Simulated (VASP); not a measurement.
# Na3BrO (Pm-3m) in VASP: single point with PBEsol

Aim: the single point of Na3BrO with PBEsol.

Everything below comes from runs of VASP 6.6.1. Logs are shortened: lines on timing, memory, paths and dates and some standing lists are left out, and cuts for length are marked.

## 1. The cell of the first run

The structure is cubic, space group Pm-3m (No. 221). The conventional cell has a = 4.533 Å, b = 4.533 Å, c = 4.533 Å, α = 90.00°, β = 90.00°, γ = 90.00°. Within 3.0 Å of Na (site symmetry 4/mmm) lie 2 O at 2.27 Å. Within 4.2 Å of Br (site symmetry m-3m) lie 12 Na at 3.21 Å and 8 O at 3.93 Å. Within 3.0 Å of O (site symmetry m-3m) lie 6 Na at 2.27 Å.

## 2. Single point, PBEsol

File INCAR:

```
SYSTEM = Na3BrO
ALGO = Normal
EDIFF = 1E-6
ENCUT = 600
GGA = PS
GGA_COMPAT = .FALSE.
ISIF = 2
ISMEAR = -1
LASPH = .TRUE.
LCHARG = .FALSE.
LREAL = .FALSE.
LWAVE = .FALSE.
NBANDS = 25
NELM = 120
PREC = Accurate
SIGMA = 0.01
```

File KPOINTS:

```
k-points
0
G
  4 4 4
  0 0 0
```

File POSCAR:

```
Na3BrO
1.0
    4.5331300000      0.0000000000      0.0000000000
    0.0000000000      4.5331300000      0.0000000000
    0.0000000000      0.0000000000      4.5331300000
Na Br O
3 1 1
Direct
    0.0000000000      0.5000000000      0.5000000000
    0.5000000000      0.0000000000      0.5000000000
    0.5000000000      0.5000000000      0.0000000000
    0.0000000000      0.0000000000      0.0000000000
    0.5000000000      0.5000000000      0.5000000000
```

Potentials or basis: VASP PAW PBE potentials, release 64 (Na_pv, Br, O).

On the command line:

```
cat potpaw_PBE.64/Na_pv/POTCAR potpaw_PBE.64/Br/POTCAR potpaw_PBE.64/O/POTCAR > POTCAR
mpirun -np 1 vasp_std > vasp.out
```

OUTCAR:

```text
SYSTEM = Na3BrO
   EDIFF = 1E-6
   ENCUT = 600
   GGA = PS
   ISIF = 2
   ISMEAR = -1
   LASPH = .TRUE.
   LREAL = .FALSE.
   NELM = 120
   PREC = Accurate

 ion  position               nearest neighbor table
   1  0.000  0.500  0.500-   5 2.27   5 2.27
   2  0.500  0.000  0.500-   5 2.27   5 2.27
   3  0.500  0.500  0.000-   5 2.27   5 2.27
   4  0.000  0.000  0.000-
   5  0.500  0.500  0.500-   1 2.27   2 2.27   3 2.27   3 2.27   2 2.27   1 2.27

  LATTYP: Found a simple cubic cell.
 ALAT       =     4.5331300000

  Lattice vectors:

 A1 = (   4.5331300000,   0.0000000000,   0.0000000000)
 A2 = (   0.0000000000,   4.5331300000,   0.0000000000)
 A3 = (   0.0000000000,   0.0000000000,   4.5331300000)

Analysis of symmetry for initial positions (statically):
=====================================================================
 Subroutine PRICEL returns:
 Original cell was already a primitive cell.

 Routine SETGRP: Setting up the symmetry group for a
 simple cubic supercell.

 Subroutine GETGRP returns: Found 48 space group operations
 (whereof 48 operations were pure point group operations)
 out of a pool of 48 trial point group operations.

The static configuration has the point symmetry O_h .

Analysis of symmetry for dynamics (positions and initial velocities):
=====================================================================
 Subroutine PRICEL returns:
 Original cell was already a primitive cell.

 Routine SETGRP: Setting up the symmetry group for a
 simple cubic supercell.

 Subroutine GETGRP returns: Found 48 space group operations
 (whereof 48 operations were pure point group operations)
 out of a pool of 48 trial point group operations.

The dynamic configuration has the point symmetry O_h .

 Subroutine INISYM returns: Found 48 space group operations
 (whereof 48 operations are pure point group operations),
 and found     1 'primitive' translations

[... 68 lines left out ...]
   number of dos      NEDOS =    301   number of ions     NIONS =      5
   total plane-waves  NPLWV =  46656
   dimension x,y,z NGX =    36 NGY =   36 NGZ =   36
   dimension x,y,z NGXF=    72 NGYF=   72 NGZF=   72
   ions per type =               3   1   1
   NGX,Y,Z   is equivalent  to a cutoff of  13.20, 13.20, 13.20 a.u.
   NGXF,Y,Z  is equivalent  to a cutoff of  26.40, 26.40, 26.40 a.u.
 SYSTEM =  Na3BrO
   PREC   = accura    normal or accurate (medium, high low for compatibility)
   ISTART =      0    job   : 0-new  1-cont  2-samecut
   ICHARG =      2    charge: 1-file 2-atom 10-const
   ISPIN  =      1    spin polarized calculation?
   LNONCOLLINEAR =      F non collinear calculations
   LSORBIT =      F    spin-orbit coupling
   LASPH  =      T    aspherical Exc in radial PAW
   ENCUT  =  600.0 eV  44.10 Ry    6.64 a.u.   9.05  9.05  9.05*2*pi/ulx,y,z
   NELM   =    120;   NELMIN=  2; NELMDL= -5     # of ELM steps
   EDIFF  = 0.1E-05   stopping-criterion for ELM
   LREAL  =      F    real-space projection
[... 7 lines left out ...]
   TEBEG  =    0.0;   TEEND  =   0.0 temperature during run
   PSTRESS=    0.0 pullay stress
   NELECT =      34.0000    total number of electrons
   NUPDOWN=      -1.0000    fix difference up-down
   EMIN   =  10.00;   EMAX   =-10.00  energy-range for DOS
   EFERMI =   0.00;   METHOD = LEGACY
   ISMEAR =    -1;   SIGMA  =   0.01  broadening in eV -4-tet -1-fermi 0-gaus
   EFERMI_NEDOS =   21; number of points for ismear=-14 and -15
   IALGO  =     38    algorithm
   IMIX   =      4    mixing-type and parameters
     AMIX     =   0.40;   BMIX     =  1.00
     AMIX_MAG =   1.60;   BMIX_MAG =  1.00
  volume/ion in A,a.u.               =      18.63       125.72
  Fermi-wavevector in a.u.,A,eV,Ry     =   1.169956  2.210897 18.623623  1.368798
  Thomas-Fermi vector in A             =   2.306422
   LORBIT       =      0    0 simple, 1 ext, 2 COOP (PROOUT), +10 PAW based schemes
   GGA     = PS    functional components
   LHFCALC =     F    Hartree Fock is set to
   AEXX    =    0.0000 exact exchange contribution
   IVDW    =     0    specifies the selected vdW correction
   LEPSILON=     F    determine dielectric tensor
   LRPA    =     F    only Hartree local field effects (RPA)
 non-spin polarized calculation
  energy-cutoff  :      600.00
  volume of cell :       93.15
 maximum number of plane-waves:      3136
   NGX = 19   NGY = 19   NGZ = 19

 number of electron      33.9999941 magnetization

 Free energy of the ion-electron system (eV)
  ---------------------------------------------------
  ext. energy  EPLUGINS =         0.00000000
  ---------------------------------------------------
  free energy    TOTEN  =       -18.17997687 eV

  energy without entropy =      -18.17997687  energy(sigma->0) =      -18.17997687

 E-fermi :   1.1735     XC(G=0):  -8.6741

 val. band max:        0.9661677766   @ k =   0.0000   0.0000   0.0000
 cond. band min:       2.9017355095   @ k =   0.0000   0.0000   0.0000
 fundamental gap:      1.9355677329
 Fermi energy:         1.1735419451

 k-point     1 :       0.0000    0.0000    0.0000
  band No.  band energies     occupation
      1     -21.1292      2.00000
      2     -21.1292      2.00000
      3     -21.1292      2.00000
      4     -21.0932      2.00000
      5     -21.0932      2.00000
      6     -21.0932      2.00000
[... 269 lines left out ...]
     24      10.0134      0.00000
     25      11.0942      0.00000

------------------------ aborting loop because EDIFF is reached ----------------------------------------

  FORCE on cell =-STRESS in cart. coord.  units (eV):
  Direction    XX          YY          ZZ          XY          YZ          ZX
  --------------------------------------------------------------------------------------
  -------------------------------------------------------------------------------------
  Total        0.1844789      0.1844789      0.1844789      0.0000000     -0.0000000     -0.0000000
  in kB        3.1729458      3.1729458      3.1729458      0.0000000     -0.0000000     -0.0000000
  external PRESSURE =       3.1729458 kB  Pullay stress =       0.0000000 kB

 VOLUME and BASIS-vectors are now :
 -----------------------------------------------------------------------------
  energy-cutoff  :      600.00
  volume of cell :       93.15
      direct lattice vectors                 reciprocal lattice vectors
     4.533130000  0.000000000  0.000000000     0.220598130  0.000000000  0.000000000
     0.000000000  4.533130000  0.000000000     0.000000000  0.220598130  0.000000000
     0.000000000  0.000000000  4.533130000     0.000000000  0.000000000  0.220598130

 POSITION                                       TOTAL-FORCE (eV/Angst)
 -----------------------------------------------------------------------------------
      0.00000      2.26656      2.26656         0.000000      0.000000      0.000000
      2.26656      0.00000      2.26656         0.000000      0.000000      0.000000
      2.26656      2.26656      0.00000         0.000000      0.000000      0.000000
      0.00000      0.00000      0.00000         0.000000      0.000000      0.000000
      2.26656      2.26656      2.26656         0.000000      0.000000      0.000000
 -----------------------------------------------------------------------------------
    total drift:                                0.000000      0.000000      0.000000

  FREE ENERGIE OF THE ION-ELECTRON SYSTEM (eV)
  ---------------------------------------------------
  free  energy   TOTEN  =       -18.1799768664 eV

  energy  without entropy=      -18.1799768664  energy(sigma->0) =      -18.17997687
```

stdout:

```text
POSCAR found type information on POSCAR NaBrO
 POSCAR found :  3 types and       5 ions
 scaLAPACK will be used
 -----------------------------------------------------------------------------
|                                                                             |
|                                                                             |
|     You enforced a specific xc type in the INCAR file but a different       |
|     I HOPE YOU KNOW WHAT YOU ARE DOING!                                     |
|                                                                             |
 -----------------------------------------------------------------------------

 LDA part: xc-table for (Slater+PW92), standard interpolation
 POSCAR, INCAR and KPOINTS ok, starting setup
 FFT: planning ... GRIDC
 FFT: planning ... GRID_SOFT
 FFT: planning ... GRID
 WAVECAR not read
 entering main loop
```

It took 15 s on 1 thread of Intel Xeon 8481C, shared host; peak memory 0.21 GiB.

Results:

- Free energy: -18.1800 eV
- Pressure: 0.3 GPa
- Band gap on the k mesh: 1.94 eV

Caveat: the PAW data sets were made with another functional, which shifts forces and pressure a little.
